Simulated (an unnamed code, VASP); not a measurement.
**HoSb: VASP beside the unnamed code**

Aim: how closely do two programs agree when they are given the same cell, functional and k mesh?

Method: plane waves, with VASP 6.6.1 beside it; band structure at LDA, band structure at PBEsol and band structure at BLYP, in the unnamed code.

In doubt: a part-filled 4f shell, where there is one, can sit in one of many states, so energies may not be the lowest and differences between runs may mislead; derivatives with an open 4f shell can jump between states, which bears on forces and vibrations.

**1. The starting structure**

The structure is cubic, space group Fm-3m (No. 225). The conventional cell has a = 6.130 Å, b = 6.130 Å, c = 6.130 Å, α = 90.00°, β = 90.00°, γ = 90.00°. Ho has 6 Sb at 3.06 Å nearest. Sb has 6 Ho at 3.06 Å nearest. Farther neighbours are not listed.

Structure file:

```cif
data_structure
_symmetry_space_group_name_H-M 'Fm-3m'
_symmetry_Int_Tables_number 225
_cell_length_a 6.1300
_cell_length_b 6.1300
_cell_length_c 6.1300
_cell_angle_alpha 90.000
_cell_angle_beta 90.000
_cell_angle_gamma 90.000
_cell_volume 230.35
loop_
_atom_site_label
_atom_site_type_symbol
_atom_site_symmetry_multiplicity
_atom_site_Wyckoff_symbol
_atom_site_fract_x
_atom_site_fract_y
_atom_site_fract_z
_atom_site_occupancy
Ho1 Ho 4 a 0.00000 0.00000 0.00000 1
Sb1 Sb 4 b 0.50000 0.00000 0.00000 1
```

**2. VASP: band structure, LDA**

With cell and atoms fixed, the geometry can't cause a difference; cores, projectors, grids and the points listed under the comparison can.

Lines of VASP's logs that name or quote its potential files are left out.

File INCAR:

```
SYSTEM = HoSb
PREC = Accurate
ENCUT = 450
EDIFF = 1E-06
NELM = 150
ISMEAR = 0
SIGMA = 0.02
LREAL = .FALSE.
ALGO = Normal
GGA = CA
NBANDS = 26
ISPIN = 2
MAGMOM = 4 0
LMAXMIX = 6
AMIX = 0.2
BMIX = 1E-04
AMIX_MAG = 0.8
BMIX_MAG = 1E-04
LORBIT = 11
LWAVE = .FALSE.
LCHARG = .FALSE.
KPAR = 4
```

File POSCAR:

```
HoSb
1.0
    0.0000000000      3.0650000000      3.0650000000
    3.0650000000      0.0000000000      3.0650000000
    3.0650000000      3.0650000000      0.0000000000
Ho Sb
1 1
Direct
    0.0000000000      0.0000000000      0.0000000000
    0.5000000000      0.5000000000      0.5000000000
```

File KPOINTS:

```
Automatic mesh
0
Gamma
4 4 4
0 0 0
```

File KPOINTS_OPT:

```
Line mode
16
Line-mode
Reciprocal
  0.00000000   0.00000000   0.00000000 GAMMA
  0.50000000   0.00000000   0.50000000 X

  0.50000000   0.00000000   0.50000000 X
  0.50000000   0.25000000   0.75000000 W

  0.50000000   0.25000000   0.75000000 W
  0.37500000   0.37500000   0.75000000 K

  0.37500000   0.37500000   0.75000000 K
  0.00000000   0.00000000   0.00000000 GAMMA

  0.00000000   0.00000000   0.00000000 GAMMA
  0.50000000   0.50000000   0.50000000 L

  0.50000000   0.50000000   0.50000000 L
  0.62500000   0.25000000   0.62500000 U

  0.62500000   0.25000000   0.62500000 U
  0.50000000   0.25000000   0.75000000 W

  0.50000000   0.25000000   0.75000000 W
  0.50000000   0.50000000   0.50000000 L

  0.50000000   0.50000000   0.50000000 L
  0.37500000   0.37500000   0.75000000 K

  0.62500000   0.25000000   0.62500000 U
  0.50000000   0.00000000   0.50000000 X
```

Potentials, in the order of the species: Ho and Sb (PBE family, release 64).

Launch:

```bash
$ mpirun -np 4 vasp_std
```

Numbers of over 12 decimals in the logs are rounded to 6 here.

What it wrote:

```text
[banner, memory and clock lines left out]
running    4 mpi-ranks, on    1 nodes
 distrk:  each k-point on    1 cores,    4 groups
 distr:  one band on    1 cores,    1 groups

 POSCAR found type information on POSCAR HoSb
 POSCAR found :  2 types and       2 ions
|                                                                             |
|               ----> ADVICE to this user running VASP <----                  |
|                                                                             |
|     You enforced a specific xc type in the INCAR file but a different       |
|     [... a line on the potential file left out ...]
|     I HOPE YOU KNOW WHAT YOU ARE DOING!                                     |
|                                                                             |

 LDA part: xc-table for (Slater(with rela. corr.)+CA(PZ))
 , standard interpolation
 POSCAR, INCAR and KPOINTS ok, starting setup
 FFT: planning ... GRIDC
 FFT: planning ... GRID_SOFT
 FFT: planning ... GRID
 WAVECAR not read
 entering main loop
       N       E                     dE             d eps       ncg     rms          rms(c)
DAV:   1     0.129917080136E+03    0.12992E+03   -0.83908E+03  1196   0.431E+03
DAV:   2     0.579613564313E+01   -0.12412E+03   -0.11423E+03  1096   0.421E+02
DAV:   3    -0.107280388244E+02   -0.16524E+02   -0.16213E+02  1060   0.890E+01
DAV:   4    -0.133710856225E+02   -0.26430E+01   -0.26142E+01  1590   0.218E+01
DAV:   5    -0.134896980047E+02   -0.11861E+00   -0.11848E+00  1352   0.729E+00    0.325E+01
DAV:   6    -0.164723960321E+02   -0.29827E+01   -0.96071E+00  1056   0.952E+01    0.516E+01
DAV:   7    -0.139042762506E+02    0.25681E+01   -0.55346E+01   974   0.605E+01    0.297E+01
DAV:   8    -0.136564310927E+02    0.24785E+00   -0.61615E-01  1480   0.160E+01    0.193E+01
DAV:   9    -0.135927912467E+02    0.63640E-01   -0.47920E-01  1422   0.152E+01    0.129E+01
DAV:  10    -0.133501405661E+02    0.24265E+00   -0.27030E-01  1164   0.188E+01    0.673E+00
DAV:  11    -0.134107288118E+02   -0.60588E-01   -0.20645E-01  1552   0.867E+00    0.531E+00
DAV:  12    -0.133928552862E+02    0.17874E-01   -0.19953E-02  1430   0.481E+00    0.243E+00
DAV:  13    -0.133878159177E+02    0.50394E-02   -0.46861E-03  1576   0.884E-01    0.236E+00
DAV:  14    -0.133768734062E+02    0.10943E-01   -0.75211E-03  1106   0.310E+00    0.142E+00
[...]
DAV:  18    -0.133782781187E+02    0.11424E-03   -0.28097E-04  1190   0.432E-01    0.334E-01
DAV:  19    -0.133782957447E+02   -0.17626E-04   -0.23436E-05  1568   0.399E-02    0.283E-01
DAV:  20    -0.133782950244E+02    0.72033E-06   -0.41449E-05  1140   0.199E-01    0.208E-01
DAV:  21    -0.133782801039E+02    0.14920E-04   -0.10298E-05  1092   0.125E-01    0.704E-02
DAV:  22    -0.133782826215E+02   -0.25175E-05   -0.50710E-06   952   0.994E-02    0.111E-01
DAV:  23    -0.133782843795E+02   -0.17580E-05   -0.71085E-06   910   0.107E-01    0.119E-01
DAV:  24    -0.133782787533E+02    0.56262E-05   -0.97407E-07   502   0.433E-02    0.358E-02
DAV:  25    -0.133782783450E+02    0.40828E-06   -0.46096E-07   512   0.207E-02
   1 F= -.13378278E+02 E0= -.13376276E+02  d E =-.400529E-02  mag=     3.7102
 Start KPOINTS_OPT (optional k-point list driver)
k-point batch [1-8\160]
       N       E                     dE             ncg
DAV:   1    -0.119988737648E+03   -0.12378E+04     1202
DAV:   2    -0.110237321525E+04   -0.98238E+03     1108
DAV:   3    -0.122970136925E+04   -0.12733E+03     1084
DAV:   4    -0.125093643932E+04   -0.21235E+02     1592
DAV:   5    -0.125185546081E+04   -0.91902E+00     1272
DAV:   6    -0.125198627818E+04   -0.13082E+00     1512
DAV:   7    -0.125199010841E+04   -0.38302E-02     1208
DAV:   8    -0.125199040299E+04   -0.29458E-03     1528
DAV:   9    -0.125199041489E+04   -0.11892E-04     1144
DAV:  10    -0.125199041551E+04   -0.62066E-06      848
[...]
k-point batch [153-160\160]
       N       E                     dE             ncg
DAV:   1    -0.186006776958E+03   -0.67455E+04     1202
DAV:   2    -0.112914954378E+04   -0.94314E+03     1128
DAV:   3    -0.125504175222E+04   -0.12589E+03     1044
DAV:   4    -0.127599609113E+04   -0.20954E+02     1606
DAV:   5    -0.127693105164E+04   -0.93496E+00     1278
DAV:   6    -0.127704111519E+04   -0.11006E+00     1512
DAV:   7    -0.127704632743E+04   -0.52122E-02     1290
DAV:   8    -0.127704666629E+04   -0.33886E-03     1488
DAV:   9    -0.127704668954E+04   -0.23254E-04     1224
DAV:  10    -0.127704669061E+04   -0.10629E-05      976
DAV:  11    -0.127704669071E+04   -0.10814E-06      792
```

Parts of OUTCAR (step 2):

```text
ion  position               nearest neighbor table
   1  0.000  0.000  0.000-   2 3.06   2 3.06   2 3.06   2 3.06   2 3.06   2 3.06
   2  0.500  0.500  0.500-   1 3.06   1 3.06   1 3.06   1 3.06   1 3.06   1 3.06

  LATTYP: Found a face centered cubic cell.
 ALAT       =     6.1300000000

 Subroutine GETGRP returns: Found 48 space group operations
 (whereof 48 operations were pure point group operations)

The static configuration has the point symmetry O_h .

 Found      8 irreducible k-points:

   k-points           NKPTS =      8   k-points in BZ     NKDIM =      8   number of bands    NBANDS=     26

   dimension x,y,z NGX =    30 NGY =   30 NGZ =   30
   dimension x,y,z NGXF=    60 NGYF=   60 NGZF=   60

   ENCUT  =  450.0 eV  33.07 Ry    5.75 a.u.   7.50  7.50  7.50*2*pi/ulx,y,z

   NELECT =      26.0000    total number of electrons

 k-points in reciprocal lattice and weights: Automatic mesh
   0.00000000  0.00000000  0.00000000       0.016
   0.25000000  0.00000000  0.00000000       0.125
   0.50000000  0.00000000  0.00000000       0.062
   0.25000000  0.25000000  0.00000000       0.094
   0.50000000  0.25000000  0.00000000       0.375
  -0.25000000  0.25000000  0.00000000       0.188
   0.50000000  0.50000000  0.00000000       0.047
  -0.25000000  0.50000000  0.25000000       0.094

 average (electrostatic) potential at core
       1 -36.6396       2 -86.5900

 E-fermi :   4.2695

 spin component 1
 k-point     1 :       0.0000    0.0000    0.0000
  band No.  band energies     occupation
    ...
      8       1.2328      1.00000
      9       1.2841      1.00000
     10       1.9884      1.00000
     11       1.9884      1.00000
     12       1.9884      1.00000
     13       5.5939      0.00000
     14       5.5939      0.00000
     15       5.5939      0.00000
     16       6.0335      0.00000
     17       6.0335      0.00000
    ...

 k-point     2 :       0.2500    0.0000    0.0000
  band No.  band energies     occupation
    ...
     11       1.9685      1.00000
     12       1.9894      1.00000
     13       2.3997      1.00000
     14       3.7233      1.00000
     15       3.7233      1.00000
     16       6.7426      0.00000
     17       6.9076      0.00000
     18       6.9076      0.00000
     19       9.5996      0.00000
     20       9.5996      0.00000
    ...

 k-point     3 :       0.5000    0.0000    0.0000
  band No.  band energies     occupation
    ...
     11       1.9515      1.00000
     12       1.9515      1.00000
     13       1.9905      1.00000
     14       2.8783      1.00000
     15       2.8783      1.00000
     16       8.1846      0.00000
     17       8.1846      0.00000
     18       8.2364      0.00000
     19       8.2577      0.00000
     20      11.1151      0.00000
    ...

 k-point     4 :       0.2500    0.2500    0.0000
  band No.  band energies     occupation
    ...
      9       1.2998      1.00000
     10       1.9605      1.00000
     11       1.9605      1.00000
     12       1.9691      1.00000
     13       2.1170      1.00000
     14       4.2704      0.47512
     15       4.2704      0.47511
     16       5.0013      0.00000
     17       7.2702      0.00000
     18       8.3233      0.00000
    ...

 k-point     5 :       0.5000    0.2500    0.0000
  band No.  band energies     occupation
    ...
     11       1.9335      1.00000
     12       1.9448      1.00000
     13       1.9598      1.00000
     14       2.6130      1.00000
     15       3.4105      1.00000
     16       6.0839      0.00000
     17       8.3690      0.00000
     18       8.4742      0.00000
     19       9.3493      0.00000
     20       9.8171      0.00000
    ...

 k-point     6 :      -0.2500    0.2500    0.0000
  band No.  band energies     occupation
    ...
     11       1.9553      1.00000
     12       1.9624      1.00000
     13       1.9787      1.00000
     14       2.7474      1.00000
     15       3.0774      1.00000
     16       7.3247      0.00000
     17       7.9764      0.00000
     18       8.2547      0.00000
     19       8.3616      0.00000
     20      10.0163      0.00000
    ...

  Total       -0.3894754     -0.3894754     -0.3894754      0.0000000      0.0000000     -0.0000000
  in kB      -10.8360041    -10.8360041    -10.8360041      0.0000000      0.0000000     -0.0000000
  external PRESSURE =     -10.8360041 kB  Pullay stress =       0.0000000 kB

  energy-cutoff  :      450.00
  volume of cell :       57.59
      direct lattice vectors                 reciprocal lattice vectors
     0.000000000  3.065000000  3.065000000    -0.163132137  0.163132137  0.163132137
     3.065000000  0.000000000  3.065000000     0.163132137 -0.163132137  0.163132137
     3.065000000  3.065000000  0.000000000     0.163132137  0.163132137 -0.163132137

 POSITION                                       TOTAL-FORCE (eV/Angst)
 -----------------------------------------------------------------------------------
      0.00000      0.00000      0.00000         0.000000      0.000000     -0.000000
      3.06500      3.06500      3.06500        -0.000000     -0.000000      0.000000
 -----------------------------------------------------------------------------------
    total drift:                               -0.000000      0.000000      0.000000

  FREE ENERGIE OF THE ION-ELECTRON SYSTEM (eV)
  ---------------------------------------------------
  free  energy   TOTEN  =       -13.3782783450 eV

  energy  without entropy=      -13.3742730561  energy(sigma->0) =      -13.37627570

 total charge
# of ion       s       p       d       f       tot
--------------------------------------------------
    1        2.060   5.723   0.458  10.268  18.509
    2        1.137   1.448   0.011   0.000   2.596
--------------------------------------------------
tot          3.197   7.171   0.469  10.268  21.105

 magnetization (x)
# of ion       s       p       d       f       tot
--------------------------------------------------
    1        0.002  -0.023   0.039   3.552   3.571
    2       -0.002   0.019   0.001   0.000   0.018
--------------------------------------------------
tot          0.000  -0.003   0.040   3.552   3.589

[... 6 further parts left out ...]
```

Experiment finds antiferromagnetic order in this phase (below 5.7 K, arxiv:2008.06962), so this ferromagnetic run describes another state. Without U or exact exchange, f electrons of an open shell come out too delocalised. The PAW data sets were made with PBE, a small mismatch for LDA.

[end of part 1 of 3]

[Lines on the potential files, build, host, timing and source positions are cut from VASP's logs without a mark.]

[Logs are printed without paths, hosts, clocks, repeated set-up lines and the standing remarks that a program may print on its own settings, such as how far it seeks lower states.]

[Hosts, paths, dates, database ids (printed as entryN), source tags and the programs' standing remarks are cut or masked in the printed files.]
